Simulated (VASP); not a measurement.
# AgAu (P-6m2) in VASP: single point with r2SCAN

Aim: the single point of AgAu with r2SCAN.

Everything below comes from runs of VASP 6.6.1. Logs are shortened: lines on timing, memory, paths and dates and some standing lists are left out, and cuts for length are marked.

## 1. Starting point

It takes space group P-6m2 (No. 187, hexagonal). The conventional cell has a = 2.935 Å, b = 2.935 Å, c = 4.697 Å, α = 90.00°, β = 90.00°, γ = 120.00°. Ag (site symmetry -6m2) is surrounded by 6 Au at 2.90 Å and 6 Ag at 2.94 Å. Around Au (site symmetry -6m2) lie 6 Ag at 2.90 Å and 6 Au at 2.94 Å.

The cell comes from a database or a generator and needn't be the stable form of this composition.

## 2. Single point, r2SCAN

Contents of POSCAR:

```
AgAu
1.0
    2.9351670000      0.0000000000      0.0000000000
   -1.4675830000      2.5419290000      0.0000000000
    0.0000000000      0.0000000000      4.6969050000
Ag Au
1 1
Direct
    0.0000000000      0.0000000000      0.5000000000
    0.6666666667      0.3333333333      0.0000000000
```

Contents of INCAR.step1:

```
SYSTEM = AgAu
PREC = Accurate
ENCUT = 520
ISMEAR = -1
SIGMA = 0.1
LREAL = .FALSE.
LASPH = .TRUE.
NELM = 100
NBANDS = 18
GGA = PE
ALGO = Normal
EDIFF = 1E-4
LWAVE = .TRUE.
LCHARG = .FALSE.
```

Contents of INCAR.step2:

```
SYSTEM = AgAu
PREC = Accurate
ENCUT = 520
EDIFF = 1E-6
ISMEAR = -1
SIGMA = 0.1
LREAL = .FALSE.
LASPH = .TRUE.
NELM = 100
ALGO = Normal
ISIF = 2
LWAVE = .FALSE.
LCHARG = .TRUE.
METAGGA = R2SCAN
LMIXTAU = .TRUE.
LELF = .TRUE.
LVHAR = .TRUE.
NBANDS = 18
ISTART = 1
```

Contents of KPOINTS:

```
Automatic mesh
0
G
  8 8 4
  0 0 0
```

Potentials or basis: VASP PAW PBE potentials, release 64 (Ag, Au).

Launch:

```sh
cat potpaw_PBE.64/Ag/POTCAR potpaw_PBE.64/Au/POTCAR > POTCAR
cp INCAR.step1 INCAR
mpirun -np 1 vasp_std > vasp.out
cp INCAR.step2 INCAR
mpirun -np 1 vasp_std > vasp.out
```

OUTCAR:

```text
SYSTEM = AgAu
   PREC = Accurate
   ENCUT = 520
   EDIFF = 1E-6
   ISMEAR = -1
   LREAL = .FALSE.
   LASPH = .TRUE.
   NELM = 100
   ISIF = 2
   METAGGA = R2SCAN
   ISTART = 1

 ion  position               nearest neighbor table
   1  0.000  0.000  0.500-   2 2.90   2 2.90   2 2.90   2 2.90   2 2.90   2 2.90
   2  0.667  0.333  0.000-   1 2.90   1 2.90   1 2.90   1 2.90   1 2.90   1 2.90

  LATTYP: Found a hexagonal cell.
 ALAT       =     2.9351670000
 C/A-ratio  =     1.6002172960

  Lattice vectors:

 A1 = (   2.9351670000,   0.0000000000,   0.0000000000)
 A2 = (  -1.4675830000,   2.5419290000,   0.0000000000)
 A3 = (   0.0000000000,   0.0000000000,   4.6969050000)

Analysis of symmetry for initial positions (statically):
=====================================================================
 Subroutine PRICEL returns:
 Original cell was already a primitive cell.

 Routine SETGRP: Setting up the symmetry group for a
 hexagonal supercell.

 Subroutine GETGRP returns: Found 12 space group operations
 (whereof 12 operations were pure point group operations)
 out of a pool of 24 trial point group operations.

The static configuration has the point symmetry D_3h.

Analysis of symmetry for dynamics (positions and initial velocities):
=====================================================================
 Subroutine PRICEL returns:
 Original cell was already a primitive cell.

 Routine SETGRP: Setting up the symmetry group for a
 hexagonal supercell.

 Subroutine GETGRP returns: Found 12 space group operations
 (whereof 12 operations were pure point group operations)
 out of a pool of 24 trial point group operations.

The dynamic configuration has the point symmetry D_3h.

 Subroutine INISYM returns: Found 12 space group operations
 (whereof 12 operations are pure point group operations),
 and found     1 'primitive' translations

----------------------------------------------------------------------------------------

                                     Primitive cell

  volume of cell :      35.0435

  direct lattice vectors                    reciprocal lattice vectors
     2.935167000  0.000000000  0.000000000     0.340696117  0.196700942  0.000000000
    -1.467583000  2.541929000  0.000000000     0.000000000  0.393402019  0.000000000
     0.000000000  0.000000000  4.696905000     0.000000000  0.000000000  0.212906158

  length of vectors
     2.935167000  2.935166589  4.696905000     0.393401964  0.393402019  0.212906158

  position of ions in fractional coordinates (direct lattice)
     0.000000000  0.000000000  0.500000000
     0.666666667  0.333333333  0.000000000

  ion indices of the primitive-cell ions
   primitive index   ion index
                 1           1
                 2           2

----------------------------------------------------------------------------------------

 KPOINTS: Automatic mesh

Automatic generation of k-mesh.
 Grid dimensions read from file:
 generate k-points for:    8    8    4

 Generating k-lattice:

  Cartesian coordinates                     Fractional coordinates (reciprocal lattice)
     0.042587015  0.024587618  0.000000000     0.125000000 -0.000000000  0.000000000
     0.000000000  0.049175252  0.000000000     0.000000000  0.125000000  0.000000000
     0.000000000  0.000000000  0.053226540     0.000000000  0.000000000  0.250000000

  Length of vectors
     0.049175245  0.049175252  0.053226540

  Shift w.r.t. Gamma in fractional coordinates (k-lattice)
     0.000000000  0.000000000  0.000000000

 Subroutine IBZKPT returns following result:
 ===========================================

 Found     30 irreducible k-points:

 Following reciprocal coordinates:
            Coordinates               Weight
  0.000000  0.000000  0.000000      1.000000
  0.125000  0.000000  0.000000      6.000000
  0.250000  0.000000  0.000000      6.000000
  0.375000 -0.000000  0.000000      6.000000
  0.500000  0.000000  0.000000      3.000000
  0.125000  0.125000  0.000000      6.000000
[... 16 lines left out ...]
  0.250000  0.000000  0.500000      6.000000
  0.375000 -0.000000  0.500000      6.000000
 [... further k-points ...]
   k-points           NKPTS =     30   k-points in BZ     NKDIM =     30   number of bands    NBANDS=     18
   number of dos      NEDOS =    301   number of ions     NIONS =      2
   total plane-waves  NPLWV =  20736
   dimension x,y,z NGX =    24 NGY =   24 NGZ =   36
   dimension x,y,z NGXF=    48 NGYF=   48 NGZF=   72
   ions per type =               1   1
   NGX,Y,Z   is equivalent  to a cutoff of  13.59, 13.59, 12.74 a.u.
   NGXF,Y,Z  is equivalent  to a cutoff of  27.19, 27.19, 25.48 a.u.
 SYSTEM =  AgAu
   PREC   = accura    normal or accurate (medium, high low for compatibility)
   ISTART =      1    job   : 0-new  1-cont  2-samecut
   ICHARG =      0    charge: 1-file 2-atom 10-const
   ISPIN  =      1    spin polarized calculation?
   LNONCOLLINEAR =      F non collinear calculations
   LSORBIT =      F    spin-orbit coupling
   LASPH  =      T    aspherical Exc in radial PAW
   ENCUT  =  520.0 eV  38.22 Ry    6.18 a.u.   5.46  5.46  8.73*2*pi/ulx,y,z
   NELM   =    100;   NELMIN=  2; NELMDL=  0     # of ELM steps
   EDIFF  = 0.1E-05   stopping-criterion for ELM
   LREAL  =      F    real-space projection
   EDIFFG = 0.1E-04   stopping-criterion for IOM
   NSW    =      0    number of steps for IOM
   IBRION =     -1    ionic relax: 0-MD 1-quasi-New 2-CG
   NFREE  =      0    steps in history (QN), initial steepest desc. (CG)
   ISIF   =      2    stress and relaxation
   ISYM   =      2    0-nonsym 1-usesym 2-fastsym
   POTIM  = 0.5000    time-step for ionic-motion
   TEBEG  =    0.0;   TEEND  =   0.0 temperature during run
   PSTRESS=    0.0 pullay stress
   NELECT =      22.0000    total number of electrons
   NUPDOWN=      -1.0000    fix difference up-down
   EMIN   =  10.00;   EMAX   =-10.00  energy-range for DOS
   EFERMI =   0.00;   METHOD = LEGACY
   ISMEAR =    -1;   SIGMA  =   0.10  broadening in eV -4-tet -1-fermi 0-gaus
   EFERMI_NEDOS =   21; number of points for ismear=-14 and -15
   IALGO  =     38    algorithm
   IMIX   =      4    mixing-type and parameters
     AMIX     =   0.40;   BMIX     =  1.00
     AMIX_MAG =   1.60;   BMIX_MAG =  1.00
  volume/ion in A,a.u.               =      17.52       118.24
  Fermi-wavevector in a.u.,A,eV,Ry     =   1.401780  2.648979 26.735257  1.964986
  Thomas-Fermi vector in A             =   2.524607
   LORBIT       =      0    0 simple, 1 ext, 2 COOP (PROOUT), +10 PAW based schemes
   METAGGA = R2SCAN    functional components
   LHFCALC =     F    Hartree Fock is set to
   AEXX    =    0.0000 exact exchange contribution
   IVDW    =     0    specifies the selected vdW correction
   LEPSILON=     F    determine dielectric tensor
   LRPA    =     F    only Hartree local field effects (RPA)
 non-spin polarized calculation
  energy-cutoff  :      520.00
  volume of cell :       35.04
 maximum number of plane-waves:       966
 NGX is ok and might be reduce to    24
   NGX = 11   NGY = 11   NGZ = 17

 number of electron      22.0000006 magnetization

 Free energy of the ion-electron system (eV)
  ---------------------------------------------------
  ext. energy  EPLUGINS =         0.00000000
  ---------------------------------------------------
  free energy    TOTEN  =       -72.02847757 eV

  energy without entropy =      -72.00126694  energy(sigma->0) =      -72.01487225

 E-fermi :   8.3645     XC(G=0): -13.0934

 val. band max:        8.2833183256   @ k =   0.1250   0.1250   0.2500
 cond. band min:       8.5393440723   @ k =   0.5000   0.0000   0.2500
 fundamental gap:      0.2560257466
 Fermi energy:         8.3645336334

 k-point     1 :       0.0000    0.0000    0.0000
  band No.  band energies     occupation
      1      -0.4817      2.00000
      2       1.7037      2.00000
      3       3.5949      2.00000
      4       3.5949      2.00000
      5       3.6376      2.00000
      6       4.0294      2.00000
[... 10 lines left out ...]
     17      26.7075      0.00000
     18      26.7075      0.00000

 k-point     2 :       0.1250    0.0000    0.0000
  band No.  band energies     occupation
      1      -0.0219      2.00000
      2       1.9621      2.00000
      3       3.3144      2.00000
      4       3.8157      2.00000
      5       3.8165      2.00000
      6       3.9413      2.00000
[... 10 lines left out ...]
     17      26.7459      0.00000
     18      27.6095      0.00000

 k-point     3 :       0.2500    0.0000    0.0000
  band No.  band energies     occupation
      1       1.1080      2.00000
      2       2.2500      2.00000
      3       3.1579      2.00000
      4       3.2841      2.00000
      5       3.7496      2.00000
      6       3.7778      2.00000
[... 10 lines left out ...]
     17      25.0594      0.00000
     18      25.7455      0.00000

 k-point     4 :       0.3750   -0.0000    0.0000
  band No.  band energies     occupation
      1       1.7622      2.00000
      2       2.1021      2.00000
      3       2.4632      2.00000
      4       3.5320      2.00000
      5       3.9411      2.00000
      6       4.0596      2.00000
[... 10 lines left out ...]
     17      21.7890      0.00000
     18      24.9273      0.00000

 k-point     5 :       0.5000    0.0000    0.0000
  band No.  band energies     occupation
      1       1.7163      2.00000
      2       2.0843      2.00000
      3       2.2132      2.00000
      4       3.4377      2.00000
      5       3.9647      2.00000
      6       4.1569      2.00000
[... 10 lines left out ...]
     17      20.1572      0.00000
     18      24.3451      0.00000

 k-point     6 :       0.1250    0.1250    0.0000
  band No.  band energies     occupation
      1       0.8088      2.00000
      2       2.3297      2.00000
      3       3.0440      2.00000
      4       3.4490      2.00000
      5       3.7553      2.00000
      6       3.7707      2.00000
[... 10 lines left out ...]
     17      26.6326      0.00000
     18      26.6880      0.00000

 k-point     7 :       0.2500    0.1250    0.0000
  band No.  band energies     occupation
      1       1.9000      2.00000
      2       2.3700      2.00000
      3       2.7185      2.00000
      4       3.2203      2.00000
      5       3.5115      2.00000
      6       3.8916      2.00000
[... 10 lines left out ...]
     17      23.2198      0.00000
     18      24.8501      0.00000

 k-point     8 :       0.3750    0.1250    0.0000
  band No.  band energies     occupation
      1       2.0276      2.00000
      2       2.2790      2.00000
      3       2.2824      2.00000
      4       3.4191      2.00000
      5       3.9515      2.00000
      6       3.9914      2.00000
[... 10 lines left out ...]
     17      20.8001      0.00000
     18      23.7822      0.00000
[... 229 lines left out ...]
     17      20.5988      0.00000
     18      24.8405      0.00000

 k-point    20 :       0.3750    0.2500    0.2500
  band No.  band energies     occupation
      1       2.2405      2.00000
      2       2.6697      2.00000
      3       2.8335      2.00000
      4       3.0236      2.00000
      5       3.5248      2.00000
      6       4.0002      2.00000
[... 10 lines left out ...]
     17      22.0906      0.00000
     18      22.6938      0.00000

 k-point    21 :       0.0000    0.0000    0.5000
  band No.  band energies     occupation
      1       0.5943      2.00000
      2       2.0695      2.00000
      3       3.4742      2.00000
      4       3.4742      2.00000
      5       3.6216      2.00000
      6       3.6216      2.00000
[... 10 lines left out ...]
     17      27.2873      0.00000
     18      27.2873      0.00000

 k-point    22 :       0.1250    0.0000    0.5000
  band No.  band energies     occupation
      1       1.0359      2.00000
      2       2.3984      2.00000
      3       3.1863      2.00000
      4       3.1926      2.00000
      5       3.6638      2.00000
      6       3.6918      2.00000
[... 10 lines left out ...]
     17      25.5482      0.00000
     18      25.7285      0.00000

 k-point    23 :       0.2500    0.0000    0.5000
  band No.  band energies     occupation
      1       1.7775      2.00000
      2       2.4685      2.00000
      3       2.9221      2.00000
      4       3.0098      2.00000
      5       3.9560      2.00000
      6       3.9614      2.00000
[... 10 lines left out ...]
     17      24.6203      0.00000
     18      24.8575      0.00000

 k-point    24 :       0.3750   -0.0000    0.5000
  band No.  band energies     occupation
      1       1.7284      2.00000
      2       2.0680      2.00000
      3       2.7278      2.00000
      4       2.7826      2.00000
      5       4.2310      2.00000
      6       4.5975      2.00000
[... 10 lines left out ...]
     17      22.6833      0.00000
     18      23.2861      0.00000

 [... further k-points ...]

------------------------ aborting loop because EDIFF is reached ----------------------------------------

  FORCE on cell =-STRESS in cart. coord.  units (eV):
  Direction    XX          YY          ZZ          XY          YZ          ZX
  --------------------------------------------------------------------------------------
  -------------------------------------------------------------------------------------
  Total       -0.0417379     -0.0417378      0.0442575     -0.0000000     -0.0000000      0.0000000
  in kB       -1.9082386     -1.9082383      2.0234374     -0.0000004     -0.0000000      0.0000000
  external PRESSURE =      -0.5976798 kB  Pullay stress =       0.0000000 kB

 VOLUME and BASIS-vectors are now :
 -----------------------------------------------------------------------------
  energy-cutoff  :      520.00
  volume of cell :       35.04
      direct lattice vectors                 reciprocal lattice vectors
     2.935167000  0.000000000  0.000000000     0.340696117  0.196700942  0.000000000
    -1.467583000  2.541929000  0.000000000     0.000000000  0.393402019  0.000000000
     0.000000000  0.000000000  4.696905000     0.000000000  0.000000000  0.212906158

 POSITION                                       TOTAL-FORCE (eV/Angst)
 -----------------------------------------------------------------------------------
      0.00000      0.00000      2.34845        -0.000000      0.000000      0.000000
      1.46758      0.84731      0.00000         0.000000     -0.000000      0.000000
 -----------------------------------------------------------------------------------
    total drift:                                0.000000      0.000000      0.000000

  FREE ENERGIE OF THE ION-ELECTRON SYSTEM (eV)
  ---------------------------------------------------
  free  energy   TOTEN  =       -72.0284775708 eV

  energy  without entropy=      -72.0012669381  energy(sigma->0) =      -72.01487225
```

Wall time 72 s (1 thread of AMD EPYC 7R13 (Zen 3), shared host); peak memory 0.14 GiB.

Results:

- Free energy: -72.0285 eV
- Pressure: -0.1 GPa
- Band gap on the k mesh: none (metal or under the smearing width)

Levels at points of the mesh, in eV from the Fermi level:
| k point | band 8 | band 9 | band 10 | band 11 | band 12 | band 13 | band 14 | band 15 |
| --- | --- | --- | --- | --- | --- | --- | --- | --- |
| (0.00, 0.00, 0.00) | -4.17 | -4.17 | -2.69 | -2.69 | -0.20 | 3.74 | 15.62 | 18.02 |
| (0.50, 0.00, 0.00) | -3.13 | -2.48 | -2.01 | 0.19 | 1.44 | 6.80 | 7.59 | 8.99 |
| (0.00, 0.00, 0.50) | -4.56 | -3.41 | -3.41 | -2.87 | -2.87 | 11.65 | 12.44 | 15.65 |
| (0.50, 0.00, 0.50) | -3.07 | -2.67 | -2.00 | 0.69 | 0.93 | 3.46 | 5.23 | 13.50 |

Caveat: the PAW data sets were made with another functional, which shifts forces and pressure a little. The run has no spin-orbit coupling, so splittings on Au are missing.
